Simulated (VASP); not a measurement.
# LiZn (Fd-3m) in VASP: further runs

The runs below take LiZn through single point, with PBEsol.

Everything below comes from runs of VASP 6.6.1. Logs are shortened: lines on timing, memory, paths and dates and some standing lists are left out, and cuts for length are marked.

**1. The cell of the first run**

The structure is cubic, space group Fd-3m (No. 227). Conventional cell: a = 5.802 Å, b = 5.802 Å, c = 5.802 Å, α = 90.00°, β = 90.00°, γ = 90.00°. Within 3.3 Å of Li (site symmetry -43m) lie 10 Zn at 2.51 to 2.90 Å and 4 Li at 2.51 Å. Within 3.3 Å of Zn (site symmetry -43m) lie 4 Zn at 2.51 Å and 10 Li at 2.51 to 2.90 Å.

**2. Single point, PBEsol (12.21 Å³/atom)**

INCAR reads:

```
SYSTEM = LiZn
PREC = Accurate
ENCUT = 520
EDIFF = 1E-7
ISMEAR = 0
SIGMA = 0.1
LREAL = .False.
LASPH = .True.
NELM = 80
ALGO = Normal
ISIF = 2
LWAVE = .False.
LCHARG = .False.
GGA = PS
NBANDS = 23
```

KPOINTS reads:

```
Automatic mesh
0
Gamma
  12 12 12
  0 0 0
```

POSCAR reads:

```
LiZn
1.0
    0.0000000000      2.9010283267      2.9010283267
    2.9010283267      0.0000000000      2.9010283267
    2.9010283267      2.9010283267      0.0000000000
Li Zn
2 2
Direct
    0.0000000000      0.0000000000      0.0000000000
    0.2500000000      0.2500000000      0.2500000000
    0.5000000000      0.5000000000      0.5000000000
    0.7500000000      0.7500000000      0.7500000000
```

Potentials or basis: VASP PAW PBE potentials, release 64 (Li_sv, Zn).

Run with:

```sh
$ cat potpaw_PBE.64/Li_sv/POTCAR potpaw_PBE.64/Zn/POTCAR > POTCAR
$ mpirun -np 1 vasp_std > vasp.out
```

OUTCAR:

```text
SYSTEM = LiZn
   PREC = Accurate
   ENCUT = 520
   EDIFF = 1E-7
   ISMEAR = 0
   LREAL = .False.
   LASPH = .True.
   NELM = 80
   ISIF = 2
   GGA = PS

 ion  position               nearest neighbor table
   1  0.000  0.000  0.000-   4 2.51   4 2.51   4 2.51   2 2.51   2 2.51   2 2.51   4 2.51   2 2.51

   2  0.250  0.250  0.250-   1 2.51   1 2.51   1 2.51   3 2.51   3 2.51   3 2.51   3 2.51   1 2.51

   3  0.500  0.500  0.500-   2 2.51   2 2.51   2 2.51   4 2.51   4 2.51   4 2.51   4 2.51   2 2.51

   4  0.750  0.750  0.750-   3 2.51   3 2.51   3 2.51   1 2.51   1 2.51   1 2.51   3 2.51   1 2.51

  LATTYP: Found a face centered cubic cell.
 ALAT       =     5.8020566534

  Lattice vectors:

 A1 = (   0.0000000000,   2.9010283267,   2.9010283267)
 A2 = (   2.9010283267,   0.0000000000,   2.9010283267)
 A3 = (   2.9010283267,   2.9010283267,   0.0000000000)

Analysis of symmetry for initial positions (statically):
=====================================================================
 Subroutine PRICEL returns:
 Original cell was already a primitive cell.

 Routine SETGRP: Setting up the symmetry group for a
 face centered cubic supercell.

 Subroutine GETGRP returns: Found 48 space group operations
 (whereof 24 operations were pure point group operations)
 out of a pool of 48 trial point group operations.

The static configuration has the point symmetry T_d .
 The point group associated with its full space group is O_h .

Analysis of symmetry for dynamics (positions and initial velocities):
=====================================================================
 Subroutine PRICEL returns:
 Original cell was already a primitive cell.

 Routine SETGRP: Setting up the symmetry group for a
 face centered cubic supercell.

 Subroutine GETGRP returns: Found 48 space group operations
 (whereof 24 operations were pure point group operations)
 out of a pool of 48 trial point group operations.

The dynamic configuration has the point symmetry T_d .
 The point group associated with its full space group is O_h .

 Subroutine INISYM returns: Found 48 space group operations
 (whereof 24 operations are pure point group operations),
 and found     1 'primitive' translations

----------------------------------------------------------------------------------------

                                     Primitive cell

  volume of cell :      48.8299

  direct lattice vectors                    reciprocal lattice vectors
     0.000000000  2.901028327  2.901028327    -0.172352678  0.172352678  0.172352678
     2.901028327  0.000000000  2.901028327     0.172352678 -0.172352678  0.172352678
     2.901028327  2.901028327  0.000000000     0.172352678  0.172352678 -0.172352678

  length of vectors
     4.102673604  4.102673604  4.102673604     0.298523594  0.298523594  0.298523594

  position of ions in fractional coordinates (direct lattice)
     0.000000000  0.000000000  0.000000000
     0.250000000  0.250000000  0.250000000
     0.500000000  0.500000000  0.500000000
     0.750000000  0.750000000  0.750000000

  ion indices of the primitive-cell ions
   primitive index   ion index
                 1           1
                 2           2
                 3           3
                 4           4

----------------------------------------------------------------------------------------

 KPOINTS: Automatic mesh

Automatic generation of k-mesh.
 Grid dimensions read from file:
 generate k-points for:   12   12   12

 Generating k-lattice:

  Cartesian coordinates                     Fractional coordinates (reciprocal lattice)
    -0.014362723  0.014362723  0.014362723     0.083333333  0.000000000  0.000000000
     0.014362723 -0.014362723  0.014362723     0.000000000  0.083333333  0.000000000
     0.014362723  0.014362723 -0.014362723     0.000000000  0.000000000  0.083333333

  Length of vectors
     0.024876966  0.024876966  0.024876966

  Shift w.r.t. Gamma in fractional coordinates (k-lattice)
     0.000000000  0.000000000  0.000000000

 Subroutine IBZKPT returns following result:
 ===========================================

 Found     72 irreducible k-points:

 Following reciprocal coordinates:
            Coordinates               Weight
  0.000000  0.000000  0.000000      1.000000
  0.083333  0.000000  0.000000      8.000000
  0.166667  0.000000  0.000000      8.000000
  0.250000  0.000000  0.000000      8.000000
  0.333333  0.000000  0.000000      8.000000
  0.416667  0.000000  0.000000      8.000000
[... 16 lines left out ...]
  0.500000  0.166667  0.000000     24.000000
 -0.416667  0.166667  0.000000     24.000000
 [... further k-points ...]
   k-points           NKPTS =     72   k-points in BZ     NKDIM =     72   number of bands    NBANDS=     23
   number of dos      NEDOS =    301   number of ions     NIONS =      4
   total plane-waves  NPLWV =  32768
   dimension x,y,z NGX =    32 NGY =   32 NGZ =   32
   dimension x,y,z NGXF=    64 NGYF=   64 NGZF=   64
   ions per type =               2   2
   NGX,Y,Z   is equivalent  to a cutoff of  12.97, 12.97, 12.97 a.u.
   NGXF,Y,Z  is equivalent  to a cutoff of  25.93, 25.93, 25.93 a.u.
 SYSTEM =  LiZn
   PREC   = accura    normal or accurate (medium, high low for compatibility)
   ISTART =      0    job   : 0-new  1-cont  2-samecut
   ICHARG =      2    charge: 1-file 2-atom 10-const
   ISPIN  =      1    spin polarized calculation?
   LNONCOLLINEAR =      F non collinear calculations
   LSORBIT =      F    spin-orbit coupling
   LASPH  =      T    aspherical Exc in radial PAW
   ENCUT  =  520.0 eV  38.22 Ry    6.18 a.u.   7.63  7.63  7.63*2*pi/ulx,y,z
   NELM   =     80;   NELMIN=  2; NELMDL= -5     # of ELM steps
   EDIFF  = 0.1E-06   stopping-criterion for ELM
   LREAL  =      F    real-space projection
   EDIFFG = 0.1E-05   stopping-criterion for IOM
   NSW    =      0    number of steps for IOM
   IBRION =     -1    ionic relax: 0-MD 1-quasi-New 2-CG
   NFREE  =      0    steps in history (QN), initial steepest desc. (CG)
   ISIF   =      2    stress and relaxation
   ISYM   =      2    0-nonsym 1-usesym 2-fastsym
   POTIM  = 0.5000    time-step for ionic-motion
   TEBEG  =    0.0;   TEEND  =   0.0 temperature during run
   PSTRESS=    0.0 pullay stress
   NELECT =      30.0000    total number of electrons
   NUPDOWN=      -1.0000    fix difference up-down
   EMIN   =  10.00;   EMAX   =-10.00  energy-range for DOS
   EFERMI =   0.00;   METHOD = LEGACY
   ISMEAR =     0;   SIGMA  =   0.10  broadening in eV -4-tet -1-fermi 0-gaus
   EFERMI_NEDOS =   21; number of points for ismear=-14 and -15
   IALGO  =     38    algorithm
   IMIX   =      4    mixing-type and parameters
     AMIX     =   0.40;   BMIX     =  1.00
     AMIX_MAG =   1.60;   BMIX_MAG =  1.00
  volume/ion in A,a.u.               =      12.21        82.38
  Fermi-wavevector in a.u.,A,eV,Ry     =   1.391725  2.629978 26.353086  1.936897
  Thomas-Fermi vector in A             =   2.515536
   LORBIT       =      0    0 simple, 1 ext, 2 COOP (PROOUT), +10 PAW based schemes
   GGA     = PS    functional components
   LHFCALC =     F    Hartree Fock is set to
   AEXX    =    0.0000 exact exchange contribution
   IVDW    =     0    specifies the selected vdW correction
   LEPSILON=     F    determine dielectric tensor
   LRPA    =     F    only Hartree local field effects (RPA)
 non-spin polarized calculation
 Gauss-broadening in eV      SIGMA  =   0.10
  energy-cutoff  :      520.00
  volume of cell :       48.83
 maximum number of plane-waves:      1363
   NGX = 15   NGY = 15   NGZ = 15

 number of electron      30.0000014 magnetization

 Free energy of the ion-electron system (eV)
  ---------------------------------------------------
  ext. energy  EPLUGINS =         0.00000000
  ---------------------------------------------------
  free energy    TOTEN  =        -7.74394654 eV

  energy without entropy =       -7.73644055  energy(sigma->0) =       -7.74019354

 E-fermi :   2.9443     XC(G=0): -10.7357

 val. band max:        2.9428110267   @ k =   0.2500   0.1667   0.0000
 cond. band min:       2.9607696168   @ k =   0.5000   0.1667   0.0000
 fundamental gap:      0.0179585901
 Fermi energy:         2.9443050959

 k-point     1 :       0.0000    0.0000    0.0000
  band No.  band energies     occupation
      1     -42.0851      2.00000
      2     -41.9791      2.00000
      3      -5.5183      2.00000
      4      -4.7121      2.00000
      5      -4.7121      2.00000
      6      -4.7121      2.00000
[... 15 lines left out ...]
     22       9.7797      0.00000
     23       9.8722      0.00000

 k-point     2 :       0.0833    0.0000    0.0000
  band No.  band energies     occupation
      1     -42.0836      2.00000
      2     -41.9801      2.00000
      3      -5.4515      2.00000
      4      -4.7462      2.00000
      5      -4.7462      2.00000
      6      -4.7073      2.00000
[... 15 lines left out ...]
     22       9.5938      0.00000
     23      10.7155      0.00000

 k-point     3 :       0.1667    0.0000    0.0000
  band No.  band energies     occupation
      1     -42.0797      2.00000
      2     -41.9838      2.00000
      3      -5.2656      2.00000
      4      -4.7731      2.00000
      5      -4.7731      2.00000
      6      -4.6942      2.00000
[... 15 lines left out ...]
     22      10.0899      0.00000
     23      12.1081      0.00000
[... 495 lines left out ...]
 k-point    23 :       0.5000    0.1667    0.0000
  band No.  band energies     occupation
      1     -42.0542      2.00000
      2     -42.0082      2.00000
      3      -4.8158      2.00000
      4      -4.7352      2.00000
      5      -4.6909      2.00000
      6      -4.6265      2.00000
[... 15 lines left out ...]
     22      14.3458      0.00000
     23      15.6162      0.00000

 k-point    24 :      -0.4167    0.1667    0.0000
  band No.  band energies     occupation
      1     -42.0534      2.00000
      2     -42.0089      2.00000
      3      -4.7938      2.00000
      4      -4.7701      2.00000
      5      -4.6723      2.00000
      6      -4.6248      2.00000
[... 15 lines left out ...]
     22      12.9826      0.00000
     23      14.6527      0.00000

 [... further k-points ...]

------------------------ aborting loop because EDIFF is reached ----------------------------------------

  FORCE on cell =-STRESS in cart. coord.  units (eV):
  Direction    XX          YY          ZZ          XY          YZ          ZX
  --------------------------------------------------------------------------------------
  -------------------------------------------------------------------------------------
  Total        2.5507649      2.5507649      2.5507649      0.0000000      0.0000000     -0.0000000
  in kB       83.6941501     83.6941501     83.6941501      0.0000000      0.0000000     -0.0000000
  external PRESSURE =      83.6941501 kB  Pullay stress =       0.0000000 kB

 VOLUME and BASIS-vectors are now :
 -----------------------------------------------------------------------------
  energy-cutoff  :      520.00
  volume of cell :       48.83
      direct lattice vectors                 reciprocal lattice vectors
     0.000000000  2.901028327  2.901028327    -0.172352678  0.172352678  0.172352678
     2.901028327  0.000000000  2.901028327     0.172352678 -0.172352678  0.172352678
     2.901028327  2.901028327  0.000000000     0.172352678  0.172352678 -0.172352678

 POSITION                                       TOTAL-FORCE (eV/Angst)
 -----------------------------------------------------------------------------------
      0.00000      0.00000      0.00000        -0.000000      0.000000      0.000000
      1.45051      1.45051      1.45051         0.000000     -0.000000     -0.000000
      2.90103      2.90103      2.90103        -0.000000     -0.000000     -0.000000
      4.35154      4.35154      4.35154         0.000000      0.000000      0.000000
 -----------------------------------------------------------------------------------
    total drift:                                0.000000     -0.000000      0.000000

  FREE ENERGIE OF THE ION-ELECTRON SYSTEM (eV)
  ---------------------------------------------------
  free  energy   TOTEN  =        -7.7439465391 eV

  energy  without entropy=       -7.7364405457  energy(sigma->0) =       -7.74019354
```

Run time: 2.2 min. Hardware: 1 thread of Intel Xeon 8259CL, shared host; peak memory 0.21 GiB.

Results:

* Free energy: -7.7439 eV
* Band gap on the k mesh: zero (bands 15 and 16 overlap by 5.61 eV)

Caveat: the cutoff is under 1.25 times the usual one of these potentials, so pressure, stress and relaxed cells hold a basis-set (Pulay) error; the PAW data sets were made with another functional, which shifts forces and pressure a little.

**3. Single point, PBEsol (12.62 Å³/atom)**

This run uses another cell than the first one, of 12.62 Å³/atom.

INCAR reads:

```
ALGO = Normal
EDIFF = 1E-6
ENCUT = 520
GGA = PS
ISIF = 2
ISMEAR = 0
LASPH = True
LCHARG = False
LREAL = False
LWAVE = False
NBANDS = 23
NELM = 60
PREC = Accurate
SIGMA = 0.1
```

KPOINTS reads:

```
k-points
0
Gamma
  12 12 12
```

POSCAR reads:

```
LiZn
1.0
    0.0000000000      2.9336268791      2.9336268791
    2.9336268791      0.0000000000      2.9336268791
    2.9336268791      2.9336268791      0.0000000000
Li Zn
2 2
Direct
    0.0000000000      0.0000000000      0.0000000000
    0.2500000000      0.2500000000      0.2500000000
    0.5000000000      0.5000000000      0.5000000000
    0.7500000000      0.7500000000      0.7500000000
```

Potentials or basis: VASP PAW PBE potentials, release 64 (Li_sv, Zn).

Run with:

```sh
$ cat potpaw_PBE.64/Li_sv/POTCAR potpaw_PBE.64/Zn/POTCAR > POTCAR
$ mpirun -np 1 vasp_std > vasp.out
```

Wall time 1.7 min (1 thread of Intel Xeon 8259CL, shared host); peak memory 0.21 GiB.

Results (log left out):

* Free energy: -7.8184 eV
* Band gap on the k mesh: zero (bands 15 and 16 overlap by 5.48 eV)

Levels at points of the mesh, in eV from the Fermi level:
| k point | band 13 | band 14 | band 15 | band 16 | band 17 | band 18 |
| --- | --- | --- | --- | --- | --- | --- |
| (0.00, 0.00, 0.00) | -6.78 | 3.80 | 3.80 | 3.80 | 3.91 | 3.91 |
| (0.50, 0.00, 0.00) | -5.68 | -4.06 | 1.91 | 1.91 | 3.37 | 3.37 |
| (0.50, 0.50, 0.00) | -4.32 | -4.32 | -1.21 | -1.21 | 3.29 | 3.29 |

Caveat: the cutoff is under 1.25 times the usual one of these potentials, so pressure, stress and relaxed cells hold a basis-set (Pulay) error; the PAW data sets were made with another functional, which shifts forces and pressure a little.
